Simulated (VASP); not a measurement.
# ZrIr2 (Fd-3m) in VASP: a series of runs, part 2 of 2

VASP 6.6.1. Earlier steps stand in the parts before.

**3. Single point, r2SCAN (16.28 Å³/atom)**

This run uses another cell than the first one, of 16.28 Å³/atom.

Input file POSCAR:

```
ZrIr2
1.0
    0.0000000000      3.6550050112      3.6550050112
    3.6550050112      0.0000000000      3.6550050112
    3.6550050112      3.6550050112      0.0000000000
Zr Ir
2 4
Direct
    0.5000000000      0.5000000000      0.5000000000
    0.7500000000      0.7500000000      0.7500000000
    0.1250000000      0.1250000000      0.1250000000
    0.6250000000      0.1250000000      0.1250000000
    0.1250000000      0.1250000000      0.6250000000
    0.1250000000      0.6250000000      0.1250000000
```

Input file INCAR.step1:

```
SYSTEM = ZrIr2
ALGO = Normal
EDIFF = 1E-5
ENCUT = 620
GGA = PE
GGA_COMPAT = .False.
ISMEAR = 0
LASPH = .True.
LCHARG = .False.
LREAL = .False.
LWAVE = .True.
NBANDS = 55
NELM = 120
PREC = Accurate
SIGMA = 0.1
```

Input file INCAR.step2:

```
SYSTEM = ZrIr2
ALGO = Normal
EDIFF = 1E-6
ENCUT = 620
GGA_COMPAT = .False.
ISIF = 2
ISMEAR = 0
ISTART = 1
LASPH = .True.
LCHARG = .False.
LMIXTAU = .True.
LREAL = .False.
LWAVE = .False.
METAGGA = R2SCAN
NBANDS = 55
NELM = 120
PREC = Accurate
SIGMA = 0.1
```

Input file KPOINTS:

```
k-points
0
Gamma
  8 8 8
  0 0 0
```

Potentials or basis: VASP PAW PBE potentials, release 64 (Zr_sv, Ir_sv_GW).

Started as:

```console
$ cat potpaw_PBE.64/Zr_sv/POTCAR potpaw_PBE.64/Ir_sv_GW/POTCAR > POTCAR
$ cp INCAR.step1 INCAR
$ mpirun -np 1 vasp_std > vasp.out
$ cp INCAR.step2 INCAR
$ mpirun -np 1 vasp_std > vasp.out
```

OUTCAR:

```text
SYSTEM = ZrIr2
   EDIFF = 1E-6
   ENCUT = 620
   ISIF = 2
   ISMEAR = 0
   ISTART = 1
   LASPH = .True.
   LREAL = .False.
   METAGGA = R2SCAN
   NELM = 120
   PREC = Accurate

 ion  position               nearest neighbor table
   1  0.500  0.500  0.500-   3 3.03   5 3.03   6 3.03   3 3.03   4 3.03   5 3.03   3 3.03   4 3.03
                             6 3.03   4 3.03   5 3.03   6 3.03   2 3.17   2 3.17   2 3.17   2 3.17
   2  0.750  0.750  0.750-   4 3.03   5 3.03   6 3.03   3 3.03   4 3.03   6 3.03   3 3.03   4 3.03
                             5 3.03   3 3.03   5 3.03   6 3.03   1 3.17   1 3.17   1 3.17   1 3.17
   3  0.125  0.125  0.125-   4 2.58   5 2.58   6 2.58   5 2.58   6 2.58   4 2.58   1 3.03   2 3.03
                             1 3.03   2 3.03   1 3.03   2 3.03
   4  0.625  0.125  0.125-   3 2.58   5 2.58   6 2.58   3 2.58   5 2.58   6 2.58   2 3.03   1 3.03
                             1 3.03   2 3.03   2 3.03   1 3.03
   5  0.125  0.125  0.625-   3 2.58   3 2.58   4 2.58   6 2.58   6 2.58   4 2.58   1 3.03   2 3.03
                             1 3.03   2 3.03   1 3.03   2 3.03
   6  0.125  0.625  0.125-   3 2.58   5 2.58   3 2.58   4 2.58   5 2.58   4 2.58   2 3.03   1 3.03
                             2 3.03   2 3.03   1 3.03   1 3.03

  LATTYP: Found a face centered cubic cell.
 ALAT       =     7.3100100224

  Lattice vectors:

 A1 = (   0.0000000000,   3.6550050112,   3.6550050112)
 A2 = (   3.6550050112,   0.0000000000,   3.6550050112)
 A3 = (   3.6550050112,   3.6550050112,   0.0000000000)

Analysis of symmetry for initial positions (statically):
=====================================================================
 Subroutine PRICEL returns:
 Original cell was already a primitive cell.

 Routine SETGRP: Setting up the symmetry group for a
 face centered cubic supercell.

 Subroutine GETGRP returns: Found 48 space group operations
 (whereof 24 operations were pure point group operations)
 out of a pool of 48 trial point group operations.

The static configuration has the point symmetry T_d .
 The point group associated with its full space group is O_h .

Analysis of symmetry for dynamics (positions and initial velocities):
[... 144 lines left out ...]
   LORBIT       =      0    0 simple, 1 ext, 2 COOP (PROOUT), +10 PAW based schemes
   METAGGA = R2SCAN    functional components
   LHFCALC =     F    Hartree Fock is set to
   AEXX    =    0.0000 exact exchange contribution
   IVDW    =     0    specifies the selected vdW correction
   LEPSILON=     F    determine dielectric tensor
   LRPA    =     F    only Hartree local field effects (RPA)
 non-spin polarized calculation
 Gauss-broadening in eV      SIGMA  =   0.10
  energy-cutoff  :      620.00
  volume of cell :       97.65
 maximum number of plane-waves:      3479
 NGX is ok and might be reduce to    42
   NGX = 21   NGY = 21   NGZ = 21

 number of electron      91.9999999 magnetization

 Free energy of the ion-electron system (eV)
  ---------------------------------------------------
  ext. energy  EPLUGINS =         0.00000000
  ---------------------------------------------------
  free energy    TOTEN  =      -261.55374052 eV

  energy without entropy =     -261.52168837  energy(sigma->0) =     -261.53771444

 E-fermi :  11.8438     XC(G=0): -14.4925

 val. band max:       11.8322472607   @ k =  -0.3750   0.3750   0.1250
 cond. band min:      11.8554723462   @ k =   0.3750   0.2500   0.0000
 fundamental gap:      0.0232250855
 Fermi energy:        11.8438265402

 k-point     1 :       0.0000    0.0000    0.0000
  band No.  band energies     occupation
      1     -82.8222      2.00000
      2     -82.7261      2.00000
      3     -82.7261      2.00000
      4     -82.7261      2.00000
      5     -39.9322      2.00000
      6     -39.2959      2.00000
[... 1381 lines left out ...]
     54      14.6384      0.00000
     55      15.3712      0.00000

 [... further k-points ...]

------------------------ aborting loop because EDIFF is reached ----------------------------------------

  FORCE on cell =-STRESS in cart. coord.  units (eV):
  Direction    XX          YY          ZZ          XY          YZ          ZX
  --------------------------------------------------------------------------------------
  -------------------------------------------------------------------------------------
  Total        5.0272171      5.0272171      5.0272171      0.0000000      0.0000000     -0.0000000
  in kB       82.4791730     82.4791730     82.4791730      0.0000000      0.0000000     -0.0000000
  external PRESSURE =      82.4791730 kB  Pullay stress =       0.0000000 kB

 VOLUME and BASIS-vectors are now :
 -----------------------------------------------------------------------------
  energy-cutoff  :      620.00
  volume of cell :       97.65
      direct lattice vectors                 reciprocal lattice vectors
     0.000000000  3.655005011  3.655005011    -0.136798718  0.136798718  0.136798718
     3.655005011  0.000000000  3.655005011     0.136798718 -0.136798718  0.136798718
     3.655005011  3.655005011  0.000000000     0.136798718  0.136798718 -0.136798718

 POSITION                                       TOTAL-FORCE (eV/Angst)
 -----------------------------------------------------------------------------------
      3.65501      3.65501      3.65501        -0.000000      0.000000     -0.000000
      5.48251      5.48251      5.48251         0.000000     -0.000000      0.000000
      0.91375      0.91375      0.91375         0.000000     -0.000000     -0.000000
      0.91375      2.74125      2.74125         0.000000     -0.000000     -0.000000
      2.74125      2.74125      0.91375         0.000000     -0.000000     -0.000000
      2.74125      0.91375      2.74125         0.000000     -0.000000     -0.000000
 -----------------------------------------------------------------------------------
    total drift:                                0.000000     -0.000000      0.000000

  FREE ENERGIE OF THE ION-ELECTRON SYSTEM (eV)
  ---------------------------------------------------
  free  energy   TOTEN  =      -261.5537405189 eV

  energy  without entropy=     -261.5216883660  energy(sigma->0) =     -261.53771444
```

OUTCAR.step1:

```text
SYSTEM = ZrIr2
   EDIFF = 1E-5
   ENCUT = 620
   GGA = PE
   ISMEAR = 0
[... 1637 lines left out ...]
      0.91375      0.91375      0.91375         0.000000      0.000000     -0.000000
      0.91375      2.74125      2.74125         0.000000      0.000000     -0.000000
      2.74125      2.74125      0.91375         0.000000      0.000000     -0.000000
      2.74125      0.91375      2.74125         0.000000      0.000000     -0.000000
 -----------------------------------------------------------------------------------
    total drift:                                0.000000     -0.000000      0.000000

  FREE ENERGIE OF THE ION-ELECTRON SYSTEM (eV)
  ---------------------------------------------------
  free  energy   TOTEN  =       -58.6901069464 eV

  energy  without entropy=      -58.6562938435  energy(sigma->0) =      -58.67320039
```

Run time: 19 min. Hardware: 1 thread of Intel Xeon Platinum 8259CL at 2.50GHz (Skylake/Cascade Lake), shared host; peak memory 0.39 GiB.

Results:

```yaml
Free_energy: -261.5537 eV
Pressure: 8.2 GPa
Band_gap_on_the_k_mesh: zero (bands 46 and 47 overlap by 1.31 eV)
```

Caveat: the cell stands under pressure; the PAW data sets were made with another functional, which shifts forces and pressure a little; spin-orbit coupling is left out, which moves the levels of the heavy elements.

The gap in the log of VASP goes by the Fermi energy; the results here count the filled bands.